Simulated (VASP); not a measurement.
# H (I4/mmm) in VASP: a series of runs

The runs below take H through relaxation of cell and atoms, single point, with PBE.

Everything below comes from runs of VASP 6.6.1. Logs are shortened: lines on timing, memory, paths and dates and some standing lists are left out, and cuts for length are marked.

### Step 1. Starting point

The structure is tetragonal, space group I4/mmm (No. 139). Conventional cell: a = 3.710 Å, b = 3.710 Å, c = 4.571 Å, α = 90.00°, β = 90.00°, γ = 90.00°. Around H (site symmetry 4mm) lie 1 H at 0.75 Å.

### Step 2. Relaxation of cell and atoms, PBE

INCAR reads:

```
SYSTEM = H
ALGO = Normal
EDIFF = 1E-7
EDIFFG = -0.005
ENCUT = 600
GGA = PE
IBRION = 2
ISIF = 3
ISMEAR = 0
LASPH = .TRUE.
LCHARG = .FALSE.
LREAL = .FALSE.
LWAVE = .FALSE.
NELM = 100
NSW = 100
PREC = Accurate
SIGMA = 0.02
```

KPOINTS reads:

```
k-points
0
G
  8 8 8
  0 0 0
```

POSCAR reads:

```
H
1.0
   -1.8548956655      1.8548956655      2.2855897866
    1.8548956655     -1.8548956655      2.2855897866
    1.8548956655      1.8548956655     -2.2855897866
H
2
Direct
    0.9178920220      0.9178920220      0.0000000000
    0.0821079780      0.0821079780      0.0000000000
```

Potentials or basis: VASP PAW PBE potentials, release 64 (H).

Launch:

```
cat potpaw_PBE.64/H/POTCAR > POTCAR
mpirun -np 1 vasp_std > vasp.out
```

OUTCAR:

```text
SYSTEM = H
   EDIFF = 1E-7
   EDIFFG = -0.005
   ENCUT = 600
   GGA = PE
   IBRION = 2
   ISIF = 3
   ISMEAR = 0
   LASPH = .TRUE.
   LREAL = .FALSE.
   NELM = 100
   NSW = 100
   PREC = Accurate

 ion  position               nearest neighbor table
   1  0.918  0.918  0.000-   2 0.75
   2  0.082  0.082  0.000-   1 0.75

  LATTYP: Found a body centered tetragonal cell.
 ALAT       =     3.7097913310
 C/A-ratio  =     1.2321931789

  Lattice vectors:

 A1 = (  -1.8548956655,   1.8548956655,   2.2855897866)
 A2 = (   1.8548956655,  -1.8548956655,   2.2855897866)
 A3 = (   1.8548956655,   1.8548956655,  -2.2855897866)

Analysis of symmetry for initial positions (statically):
=====================================================================
 Subroutine PRICEL returns:
 Original cell was already a primitive cell.

 Routine SETGRP: Setting up the symmetry group for a
 body centered tetragonal supercell.

 Subroutine GETGRP returns: Found 16 space group operations
 (whereof 16 operations were pure point group operations)
 out of a pool of 16 trial point group operations.

The static configuration has the point symmetry D_4h.

Analysis of symmetry for dynamics (positions and initial velocities):
=====================================================================
 Subroutine PRICEL returns:
 Original cell was already a primitive cell.

 Routine SETGRP: Setting up the symmetry group for a
 body centered tetragonal supercell.

 Subroutine GETGRP returns: Found 16 space group operations
 (whereof 16 operations were pure point group operations)
 out of a pool of 16 trial point group operations.

The dynamic configuration has the point symmetry D_4h.

 Subroutine INISYM returns: Found 16 space group operations
 (whereof 16 operations are pure point group operations),
 and found     1 'primitive' translations

----------------------------------------------------------------------------------------

                                     Primitive cell

  volume of cell :      31.4555

  direct lattice vectors                    reciprocal lattice vectors
    -1.854895665  1.854895665  2.285589787     0.000000000  0.269556940  0.218761916
     1.854895665 -1.854895665  2.285589787     0.269556940  0.000000000  0.218761916
     1.854895665  1.854895665 -2.285589787     0.269556940  0.269556940  0.000000000

  length of vectors
     3.479252295  3.479252295  3.479252295     0.347156621  0.347156621  0.381211081

  position of ions in fractional coordinates (direct lattice)
     0.917892022  0.917892022  0.000000000
     0.082107978  0.082107978  0.000000000

  ion indices of the primitive-cell ions
   primitive index   ion index
                 1           1
                 2           2

----------------------------------------------------------------------------------------

 KPOINTS: k-points

Automatic generation of k-mesh.
 Grid dimensions read from file:
 generate k-points for:    8    8    8

 Generating k-lattice:

  Cartesian coordinates                     Fractional coordinates (reciprocal lattice)
     0.000000000  0.033694618  0.027345239     0.125000000  0.000000000  0.000000000
     0.033694618  0.000000000  0.027345239     0.000000000  0.125000000  0.000000000
     0.033694618  0.033694618  0.000000000     0.000000000  0.000000000  0.125000000

  Length of vectors
     0.043394578  0.043394578  0.047651385

  Shift w.r.t. Gamma in fractional coordinates (k-lattice)
     0.000000000  0.000000000  0.000000000

 Subroutine IBZKPT returns following result:
 ===========================================

 Found     59 irreducible k-points:

 Following reciprocal coordinates:
            Coordinates               Weight
  0.000000  0.000000  0.000000      1.000000
  0.125000  0.000000  0.000000      8.000000
  0.250000  0.000000  0.000000      8.000000
  0.375000  0.000000 -0.000000      8.000000
  0.500000  0.000000  0.000000      4.000000
  0.125000  0.125000  0.000000      8.000000
[... 16 lines left out ...]
  0.250000  0.125000  0.125000     16.000000
  0.375000  0.125000  0.125000      8.000000
 [... further k-points ...]
   k-points           NKPTS =     59   k-points in BZ     NKDIM =     59   number of bands    NBANDS=      5
   number of dos      NEDOS =    301   number of ions     NIONS =      2
   total plane-waves  NPLWV =  21952
   dimension x,y,z NGX =    28 NGY =   28 NGZ =   28
   dimension x,y,z NGXF=    56 NGYF=   56 NGZF=   56
   ions per type =               2
   NGX,Y,Z   is equivalent  to a cutoff of  13.38, 13.38, 13.38 a.u.
   NGXF,Y,Z  is equivalent  to a cutoff of  26.76, 26.76, 26.76 a.u.
 SYSTEM =  H
   PREC   = accura    normal or accurate (medium, high low for compatibility)
   ISTART =      0    job   : 0-new  1-cont  2-samecut
   ICHARG =      2    charge: 1-file 2-atom 10-const
   ISPIN  =      1    spin polarized calculation?
   LNONCOLLINEAR =      F non collinear calculations
   LSORBIT =      F    spin-orbit coupling
   LASPH  =      T    aspherical Exc in radial PAW
   ENCUT  =  600.0 eV  44.10 Ry    6.64 a.u.   6.95  6.95  6.95*2*pi/ulx,y,z
   NELM   =    100;   NELMIN=  2; NELMDL= -5     # of ELM steps
   EDIFF  = 0.1E-06   stopping-criterion for ELM
   LREAL  =      F    real-space projection
   EDIFFG = -.5E-02   stopping-criterion for IOM
   NSW    =    100    number of steps for IOM
   IBRION =      2    ionic relax: 0-MD 1-quasi-New 2-CG
   NFREE  =      1    steps in history (QN), initial steepest desc. (CG)
   ISIF   =      3    stress and relaxation
   ISYM   =      2    0-nonsym 1-usesym 2-fastsym
   POTIM  = 0.5000    time-step for ionic-motion
   TEBEG  =    0.0;   TEEND  =   0.0 temperature during run
   PSTRESS=    0.0 pullay stress
   NELECT =       2.0000    total number of electrons
   NUPDOWN=      -1.0000    fix difference up-down
   EMIN   =  10.00;   EMAX   =-10.00  energy-range for DOS
   EFERMI =   0.00;   METHOD = LEGACY
   ISMEAR =     0;   SIGMA  =   0.02  broadening in eV -4-tet -1-fermi 0-gaus
   EFERMI_NEDOS =   21; number of points for ismear=-14 and -15
   IALGO  =     38    algorithm
   IMIX   =      4    mixing-type and parameters
     AMIX     =   0.40;   BMIX     =  1.00
     AMIX_MAG =   1.60;   BMIX_MAG =  1.00
  volume/ion in A,a.u.               =      15.73       106.14
  Fermi-wavevector in a.u.,A,eV,Ry     =   0.653410  1.234766  5.808933  0.426945
  Thomas-Fermi vector in A             =   1.723641
   LORBIT       =      0    0 simple, 1 ext, 2 COOP (PROOUT), +10 PAW based schemes
   GGA     = PE    functional components
   LHFCALC =     F    Hartree Fock is set to
   AEXX    =    0.0000 exact exchange contribution
   IVDW    =     0    specifies the selected vdW correction
   LEPSILON=     F    determine dielectric tensor
   LRPA    =     F    only Hartree local field effects (RPA)
 conjugate gradient relaxation of ions
 non-spin polarized calculation
 Gauss-broadening in eV      SIGMA  =   0.02
  energy-cutoff  :      600.00
  volume of cell :       31.46
 maximum number of plane-waves:      1073
   NGX = 13   NGY = 13   NGZ = 13

--------------------------------------- Ionic step        1  -------------------------------------------

 number of electron       2.0000000 magnetization

 Free energy of the ion-electron system (eV)
  ---------------------------------------------------
  ext. energy  EPLUGINS =         0.00000000
  ---------------------------------------------------
  free energy    TOTEN  =        -6.79158847 eV

  energy without entropy =       -6.79158847  energy(sigma->0) =       -6.79158847

------------------------ aborting loop because EDIFF is reached ----------------------------------------

  FORCE on cell =-STRESS in cart. coord.  units (eV):
  Direction    XX          YY          ZZ          XY          YZ          ZX
  --------------------------------------------------------------------------------------
  -------------------------------------------------------------------------------------
  Total       -0.0056055     -0.0056055     -0.0181303      0.0000000     -0.0000000      0.0000000
  in kB       -0.2855139     -0.2855139     -0.9234600      0.0000000     -0.0000000      0.0000000
  external PRESSURE =      -0.4981626 kB  Pullay stress =       0.0000000 kB
[... 57 lines left out ...]
  energy  without entropy=       -6.7915627020  energy(sigma->0) =       -6.79156270

--------------------------------------- Ionic step        3  -------------------------------------------

 number of electron       2.0000000 magnetization

 Free energy of the ion-electron system (eV)
  ---------------------------------------------------
  ext. energy  EPLUGINS =         0.00000000
  ---------------------------------------------------
  free energy    TOTEN  =        -6.79159336 eV

  energy without entropy =       -6.79159336  energy(sigma->0) =       -6.79159336

 E-fermi :  -8.7033     XC(G=0):  -4.6567

 val. band max:       -8.8314994409   @ k =   0.5000   0.5000   0.5000
 cond. band min:       0.4495707825   @ k =   0.5000   0.0000   0.0000
 fundamental gap:      9.2810702234
 Fermi energy:        -8.7032594895

 k-point     1 :       0.0000    0.0000    0.0000
  band No.  band energies     occupation
      1     -10.2416      2.00000
      2       3.2971      0.00000
      3       6.8775      0.00000
      4      12.2439      0.00000
      5      12.2439      0.00000

 k-point     2 :       0.1250    0.0000    0.0000
  band No.  band energies     occupation
      1     -10.1220      2.00000
      2       2.8125      0.00000
      3       7.0428      0.00000
      4      10.9441      0.00000
      5      11.4605      0.00000
[... 169 lines left out ...]
 k-point    24 :       0.3750    0.1250    0.1250
  band No.  band energies     occupation
      1      -9.2126      2.00000
      2       1.0714      0.00000
      3       4.7966      0.00000
      4       6.1159      0.00000
      5      11.7531      0.00000

 [... further k-points ...]

------------------------ aborting loop because EDIFF is reached ----------------------------------------

  FORCE on cell =-STRESS in cart. coord.  units (eV):
  Direction    XX          YY          ZZ          XY          YZ          ZX
  --------------------------------------------------------------------------------------
  -------------------------------------------------------------------------------------
  Total       -0.0054452     -0.0054452     -0.0045685      0.0000000      0.0000000      0.0000000
  in kB       -0.2774037     -0.2774037     -0.2327409      0.0000000      0.0000000      0.0000000
  external PRESSURE =      -0.2625161 kB  Pullay stress =       0.0000000 kB
[... 17 lines left out ...]
  FREE ENERGIE OF THE ION-ELECTRON SYSTEM (eV)
  ---------------------------------------------------
  free  energy   TOTEN  =        -6.7915933565 eV

  energy  without entropy=       -6.7915933565  energy(sigma->0) =       -6.79159336

 reached required accuracy - stopping structural energy minimisation
```

Wall time 12 s (1 thread of Intel Xeon Platinum 8559C (Emerald Rapids), shared host); peak memory 0.14 GiB.

Results:

```yaml
Free_energy: -6.7916 eV
Relaxed_volume: 15.72 Å³/atom
Relaxed_cell: a = 3.479 Å, b = 3.479 Å, c = 3.479 Å, α = 115.56°, β = 115.56°, γ = 97.87°
Space_group_after_relaxing_to_0.05_Å: I4/mmm (No. 139)
Energy_gained_by_relaxing: 0.0 meV/atom
Ionic_steps: 3
Pressure_after_relaxing: 0.0 GPa
Band_gap_on_the_k_mesh: 9.28 eV, indirect (least direct gap 9.75 eV)
```

Forces on the atoms (eV/Å):
```
H    0.000  0.000 -0.002
H    0.000  0.000  0.002
```

Final structure:
```
H
1.0
    -1.85482    1.85482    2.28531
     1.85482   -1.85482    2.28531
     1.85482    1.85482   -2.28531
H
2
Direct
  0.91794 0.91794 0.00000
  0.08206 0.08206 0.00000
```

(Part 1 of 2 ends here.)
